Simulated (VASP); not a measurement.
# Li3Au (Fm-3m) in VASP: a series of runs

Li3Au is run at these levels: PBEsol; tasks: single point.

Program: VASP 6.6.1. These are calculated values, not measurements. Logs are shortened: lines on timing, memory, paths and dates and some standing lists are left out, and cuts for length are marked.

### Step 1. The cell of the first run

The structure is cubic, space group Fm-3m (No. 225). Conventional cell: a = 6.280 Å, b = 6.280 Å, c = 6.280 Å, α = 90.00°, β = 90.00°, γ = 90.00°. Li (site symmetry -43m) has 10 Li at 2.72 to 3.14 Å and 4 Au at 2.72 Å within 3.6 Å. Within 3.6 Å of Li (site symmetry m-3m) lie 8 Li at 2.72 Å and 6 Au at 3.14 Å. Au (site symmetry m-3m) has 14 Li at 2.72 to 3.14 Å within 3.6 Å.

### Step 2. Single point, PBEsol (15.48 Å³/atom)

The input, INCAR:

```
ALGO     = Fast           # electronic algorithm
EDIFF    = 1E-6           # SCF threshold, eV
ENCUT    = 520            # plane-wave cutoff, eV
GGA      = PS             # functional
ISIF     = 2              # what is computed and relaxed
ISMEAR   = 0              # smearing method
LASPH    = True           # aspherical terms in the spheres
LCHARG   = False          # write CHGCAR
LREAL    = False          # projectors in reciprocal space
LWAVE    = False          # write WAVECAR
NBANDS   = 18             # bands
NELM     = 100            # most SCF steps
PREC     = Accurate       # precision mode
SIGMA    = 0.1            # smearing width, eV
```

The input, KPOINTS:

```
k-points
0
Gamma
  12 12 12
```

The input, POSCAR:

```
Li3Au
1.0
    0.0000000000      3.1399727384      3.1399727384
    3.1399727384      0.0000000000      3.1399727384
    3.1399727384      3.1399727384      0.0000000000
Li Au
3 1
Direct
    0.2500000000      0.2500000000      0.2500000000
    0.7500000000      0.7500000000      0.7500000000
    0.5000000000      0.5000000000      0.5000000000
    0.0000000000      0.0000000000      0.0000000000
```

Potentials or basis: VASP PAW PBE potentials, release 64 (Li_sv, Au).

Command:

```
$ cat potpaw_PBE.64/Li_sv/POTCAR potpaw_PBE.64/Au/POTCAR > POTCAR
$ mpirun -np 1 vasp_std > vasp.out
```

OUTCAR:

```text
EDIFF = 1E-6
   ENCUT = 520
   GGA = PS
   ISIF = 2
   ISMEAR = 0
   LASPH = True
   LREAL = False
   NELM = 100
   PREC = Accurate

 ion  position               nearest neighbor table
   1  0.250  0.250  0.250-   4 2.72   4 2.72   4 2.72   4 2.72
   2  0.750  0.750  0.750-   4 2.72   4 2.72   4 2.72   4 2.72
   3  0.500  0.500  0.500-
   4  0.000  0.000  0.000-   2 2.72   2 2.72   2 2.72   1 2.72   2 2.72   1 2.72   1 2.72   1 2.72

  LATTYP: Found a face centered cubic cell.
 ALAT       =     6.2799454768

  Lattice vectors:

 A1 = (   0.0000000000,   3.1399727384,   3.1399727384)
 A2 = (   3.1399727384,   0.0000000000,   3.1399727384)
 A3 = (   3.1399727384,   3.1399727384,   0.0000000000)

Analysis of symmetry for initial positions (statically):
=====================================================================
 Subroutine PRICEL returns:
 Original cell was already a primitive cell.

 Routine SETGRP: Setting up the symmetry group for a
 face centered cubic supercell.

 Subroutine GETGRP returns: Found 48 space group operations
 (whereof 48 operations were pure point group operations)
 out of a pool of 48 trial point group operations.

The static configuration has the point symmetry O_h .

Analysis of symmetry for dynamics (positions and initial velocities):
=====================================================================
 Subroutine PRICEL returns:
 Original cell was already a primitive cell.

 Routine SETGRP: Setting up the symmetry group for a
 face centered cubic supercell.

 Subroutine GETGRP returns: Found 48 space group operations
 (whereof 48 operations were pure point group operations)
 out of a pool of 48 trial point group operations.

The dynamic configuration has the point symmetry O_h .

 Subroutine INISYM returns: Found 48 space group operations
 (whereof 48 operations are pure point group operations),
 and found     1 'primitive' translations

----------------------------------------------------------------------------------------

                                     Primitive cell

  volume of cell :      61.9167

  direct lattice vectors                    reciprocal lattice vectors
     0.000000000  3.139972738  3.139972738    -0.159237051  0.159237051  0.159237051
     3.139972738  0.000000000  3.139972738     0.159237051 -0.159237051  0.159237051
     3.139972738  3.139972738  0.000000000     0.159237051  0.159237051 -0.159237051

  length of vectors
     4.440592032  4.440592032  4.440592032     0.275806663  0.275806663  0.275806663

  position of ions in fractional coordinates (direct lattice)
     0.250000000  0.250000000  0.250000000
     0.750000000  0.750000000  0.750000000
     0.500000000  0.500000000  0.500000000
     0.000000000  0.000000000  0.000000000

  ion indices of the primitive-cell ions
   primitive index   ion index
                 1           1
                 2           2
                 3           3
                 4           4

----------------------------------------------------------------------------------------

 KPOINTS: k-points

Automatic generation of k-mesh.
 Grid dimensions read from file:
 generate k-points for:   12   12   12

 Generating k-lattice:

  Cartesian coordinates                     Fractional coordinates (reciprocal lattice)
    -0.013269754  0.013269754  0.013269754     0.083333333  0.000000000  0.000000000
     0.013269754 -0.013269754  0.013269754     0.000000000  0.083333333  0.000000000
     0.013269754  0.013269754 -0.013269754     0.000000000  0.000000000  0.083333333

  Length of vectors
     0.022983889  0.022983889  0.022983889

  Shift w.r.t. Gamma in fractional coordinates (k-lattice)
     0.000000000  0.000000000  0.000000000

 Subroutine IBZKPT returns following result:
 ===========================================

 Found     72 irreducible k-points:

 Following reciprocal coordinates:
            Coordinates               Weight
  0.000000  0.000000  0.000000      1.000000
  0.083333  0.000000  0.000000      8.000000
  0.166667  0.000000  0.000000      8.000000
  0.250000  0.000000  0.000000      8.000000
  0.333333  0.000000  0.000000      8.000000
  0.416667  0.000000  0.000000      8.000000
[... 16 lines left out ...]
  0.500000  0.166667  0.000000     24.000000
 -0.416667  0.166667  0.000000     24.000000
 [... further k-points ...]
   k-points           NKPTS =     72   k-points in BZ     NKDIM =     72   number of bands    NBANDS=     18
   number of dos      NEDOS =    301   number of ions     NIONS =      4
   total plane-waves  NPLWV =  46656
   dimension x,y,z NGX =    36 NGY =   36 NGZ =   36
   dimension x,y,z NGXF=    72 NGYF=   72 NGZF=   72
   ions per type =               3   1
   NGX,Y,Z   is equivalent  to a cutoff of  13.48, 13.48, 13.48 a.u.
   NGXF,Y,Z  is equivalent  to a cutoff of  26.96, 26.96, 26.96 a.u.
 SYSTEM =  unknown system
   PREC   = accura    normal or accurate (medium, high low for compatibility)
   ISTART =      0    job   : 0-new  1-cont  2-samecut
   ICHARG =      2    charge: 1-file 2-atom 10-const
   ISPIN  =      1    spin polarized calculation?
   LNONCOLLINEAR =      F non collinear calculations
   LSORBIT =      F    spin-orbit coupling
   LASPH  =      T    aspherical Exc in radial PAW
   ENCUT  =  520.0 eV  38.22 Ry    6.18 a.u.   8.26  8.26  8.26*2*pi/ulx,y,z
   NELM   =    100;   NELMIN=  2; NELMDL= -5     # of ELM steps
   EDIFF  = 0.1E-05   stopping-criterion for ELM
   LREAL  =      F    real-space projection
   EDIFFG = 0.1E-04   stopping-criterion for IOM
   NSW    =      0    number of steps for IOM
   IBRION =     -1    ionic relax: 0-MD 1-quasi-New 2-CG
   NFREE  =      0    steps in history (QN), initial steepest desc. (CG)
   ISIF   =      2    stress and relaxation
   ISYM   =      2    0-nonsym 1-usesym 2-fastsym
   POTIM  = 0.5000    time-step for ionic-motion
   TEBEG  =    0.0;   TEEND  =   0.0 temperature during run
   PSTRESS=    0.0 pullay stress
   NELECT =      20.0000    total number of electrons
   NUPDOWN=      -1.0000    fix difference up-down
   EMIN   =  10.00;   EMAX   =-10.00  energy-range for DOS
   EFERMI =   0.00;   METHOD = LEGACY
   ISMEAR =     0;   SIGMA  =   0.10  broadening in eV -4-tet -1-fermi 0-gaus
   EFERMI_NEDOS =   21; number of points for ismear=-14 and -15
   IALGO  =     68    algorithm
   IMIX   =      4    mixing-type and parameters
     AMIX     =   0.40;   BMIX     =  1.00
     AMIX_MAG =   1.60;   BMIX_MAG =  1.00
  volume/ion in A,a.u.               =      15.48       104.46
  Fermi-wavevector in a.u.,A,eV,Ry     =   1.123265  2.122663 17.166805  1.261725
  Thomas-Fermi vector in A             =   2.259930
   LORBIT       =      0    0 simple, 1 ext, 2 COOP (PROOUT), +10 PAW based schemes
   GGA     = PS    functional components
   LHFCALC =     F    Hartree Fock is set to
   AEXX    =    0.0000 exact exchange contribution
   IVDW    =     0    specifies the selected vdW correction
   LEPSILON=     F    determine dielectric tensor
   LRPA    =     F    only Hartree local field effects (RPA)
 non-spin polarized calculation
 RMM-DIIS sequential band-by-band and
 Gauss-broadening in eV      SIGMA  =   0.10
  energy-cutoff  :      520.00
  volume of cell :       61.92
 maximum number of plane-waves:      1700
 NGX is ok and might be reduce to    36
   NGX = 17   NGY = 17   NGZ = 17

 number of electron      20.0000011 magnetization

 Free energy of the ion-electron system (eV)
  ---------------------------------------------------
  ext. energy  EPLUGINS =         0.00000000
  ---------------------------------------------------
  free energy    TOTEN  =       -11.29613527 eV

  energy without entropy =      -11.28953507  energy(sigma->0) =      -11.29283517

 E-fermi :   3.6155     XC(G=0):  -9.2254

 val. band max:        3.5959206453   @ k =   0.4167   0.3333   0.0833
 cond. band min:       3.6370963870   @ k =  -0.2500   0.5000   0.2500
 fundamental gap:      0.0411757416
 Fermi energy:         3.6155092206

 k-point     1 :       0.0000    0.0000    0.0000
  band No.  band energies     occupation
      1     -42.1636      2.00000
      2     -41.5706      2.00000
      3     -41.5563      2.00000
      4      -2.4056      2.00000
      5      -0.9015      2.00000
      6      -0.9015      2.00000
[... 10 lines left out ...]
     17      10.3469      0.00000
     18      10.3472      0.00000

 k-point     2 :       0.0833    0.0000    0.0000
  band No.  band energies     occupation
      1     -42.1634      2.00000
      2     -41.5703      2.00000
      3     -41.5566      2.00000
      4      -2.3431      2.00000
      5      -0.8961      2.00000
      6      -0.8872      2.00000
[... 10 lines left out ...]
     17      10.2028      0.00000
     18      10.3942      0.00000

 k-point     3 :       0.1667    0.0000    0.0000
  band No.  band energies     occupation
      1     -42.1632      2.00000
      2     -41.5697      2.00000
      3     -41.5574      2.00000
      4      -2.1633      2.00000
      5      -0.8733      2.00000
      6      -0.8546      2.00000
[... 10 lines left out ...]
     17      10.4874      0.00000
     18      10.5242      0.00000

 k-point     4 :       0.2500    0.0000    0.0000
  band No.  band energies     occupation
      1     -42.1627      2.00000
      2     -41.5686      2.00000
      3     -41.5585      2.00000
      4      -1.8950      2.00000
      5      -0.8322      2.00000
      6      -0.8322      2.00000
[... 375 lines left out ...]
      4      -1.3549      2.00000
      5      -0.8357      2.00000
      6      -0.7526      2.00000
[... 10 lines left out ...]
     17      12.4127      0.00000
     18      14.5244      0.00000

 k-point    23 :       0.5000    0.1667    0.0000
  band No.  band energies     occupation
      1     -42.1619      2.00000
      2     -41.5651      2.00000
      3     -41.5627      2.00000
      4      -1.2316      2.00000
      5      -0.8584      2.00000
      6      -0.7664      2.00000
[... 10 lines left out ...]
     17      12.9256      0.00000
     18      14.4496      0.00000

 k-point    24 :      -0.4167    0.1667    0.0000
  band No.  band energies     occupation
      1     -42.1619      2.00000
      2     -41.5645      2.00000
      3     -41.5634      2.00000
      4      -1.2103      2.00000
      5      -0.8624      2.00000
      6      -0.7711      2.00000
[... 10 lines left out ...]
     17      13.0775      0.00000
     18      13.8470      0.00000

 [... further k-points ...]
[... 5 lines left out ...]
  --------------------------------------------------------------------------------------
  -------------------------------------------------------------------------------------
  Total       -0.3673545     -0.3673545     -0.3673545      0.0000000      0.0000000      0.0000000
  in kB       -9.5057933     -9.5057933     -9.5057933      0.0000000      0.0000000      0.0000000
  external PRESSURE =      -9.5057933 kB  Pullay stress =       0.0000000 kB

 VOLUME and BASIS-vectors are now :
 -----------------------------------------------------------------------------
  energy-cutoff  :      520.00
  volume of cell :       61.92
      direct lattice vectors                 reciprocal lattice vectors
     0.000000000  3.139972738  3.139972738    -0.159237051  0.159237051  0.159237051
     3.139972738  0.000000000  3.139972738     0.159237051 -0.159237051  0.159237051
     3.139972738  3.139972738  0.000000000     0.159237051  0.159237051 -0.159237051

 POSITION                                       TOTAL-FORCE (eV/Angst)
 -----------------------------------------------------------------------------------
      1.56999      1.56999      1.56999        -0.000000     -0.000000     -0.000000
      4.70996      4.70996      4.70996         0.000000      0.000000      0.000000
      3.13997      3.13997      3.13997         0.000000      0.000000     -0.000000
      0.00000      0.00000      0.00000         0.000000      0.000000     -0.000000
 -----------------------------------------------------------------------------------
    total drift:                               -0.000000      0.000000      0.000000

  FREE ENERGIE OF THE ION-ELECTRON SYSTEM (eV)
  ---------------------------------------------------
  free  energy   TOTEN  =       -11.2961352654 eV

  energy  without entropy=      -11.2895350702  energy(sigma->0) =      -11.29283517
```

Wall time 91 s (1 thread of AMD EPYC 9R45 (Zen 5), shared host); peak memory 0.22 GiB.

Results:

```yaml
Free_energy: -11.2961 eV
Band_gap_on_the_k_mesh: zero (bands 10 and 11 overlap by 4.63 eV)
```

Levels at points of the mesh, in eV from the Fermi level:
| k point | band 8 | band 9 | band 10 | band 11 | band 12 | band 13 |
| --- | --- | --- | --- | --- | --- | --- |
| (0.00, 0.00, 0.00) | -4.14 | -4.14 | 3.98 | 3.98 | 3.98 | 5.84 |
| (0.50, 0.00, 0.00) | -4.04 | -3.63 | -2.12 | 2.98 | 2.98 | 4.49 |
| (0.50, 0.50, 0.00) | -3.99 | -3.17 | -1.38 | 0.03 | 0.03 | 3.86 |

Caveat: the cutoff is under 1.25 times the usual one of these potentials, so pressure, stress and relaxed cells hold a basis-set (Pulay) error; the PAW data sets were made with another functional, which shifts forces and pressure a little; spin-orbit coupling is left out, which moves the levels of the heavy elements.

### Step 3. Single point, PBEsol (15.93 Å³/atom)

This run uses another cell than the first one, of 15.93 Å³/atom.

The input, INCAR:

```
SYSTEM = Li3Au
ALGO = Fast
EDIFF = 1E-7
ENCUT = 520
GGA = PS
ISIF = 2
ISMEAR = 0
LASPH = .TRUE.
LCHARG = .TRUE.
LELF = .TRUE.
LREAL = .FALSE.
LVHAR = .TRUE.
LWAVE = .FALSE.
NBANDS = 18
NELM = 100
PREC = Accurate
SIGMA = 0.1
```

The input, KPOINTS:

```
k-points
0
G
  12 12 12
  0 0 0
```

The input, POSCAR:

```
Li3Au
1.0
    0.0000000000      3.1701666362      3.1701666362
    3.1701666362      0.0000000000      3.1701666362
    3.1701666362      3.1701666362      0.0000000000
Li Au
3 1
Direct
    0.2500000000      0.2500000000      0.2500000000
    0.7500000000      0.7500000000      0.7500000000
    0.5000000000      0.5000000000      0.5000000000
    0.0000000000      0.0000000000      0.0000000000
```

Potentials or basis: VASP PAW PBE potentials, release 64 (Li_sv, Au).

Command:

```
$ cat potpaw_PBE.64/Li_sv/POTCAR potpaw_PBE.64/Au/POTCAR > POTCAR
$ mpirun -np 1 vasp_std > vasp.out
```

Wall time 2.6 min (1 thread of AMD EPYC 9R45 (Zen 5), shared host); peak memory 0.23 GiB.

Results (log left out):

```
Free energy            : -11.2801 eV
Band gap on the k mesh : zero (bands 10 and 11 overlap by 4.56 eV)
```

Levels at points of the mesh, in eV from the Fermi level:
```
           k point  band 7  band 8  band 9  band 10  band 11  band 12  band 13  band 14
(0.00, 0.00, 0.00)   -4.44   -4.08   -4.08     3.92     3.92     3.92     5.71     5.71
(0.50, 0.00, 0.00)   -3.99   -3.99   -3.59    -2.08     2.94     2.94     4.40     4.40
(0.50, 0.50, 0.00)   -3.99   -3.94   -3.15    -1.36     0.05     0.05     3.71     6.13
```

Caveat: the cutoff is under 1.25 times the usual one of these potentials, so pressure, stress and relaxed cells hold a basis-set (Pulay) error; the PAW data sets were made with another functional, which shifts forces and pressure a little; spin-orbit coupling is left out, which moves the levels of the heavy elements.
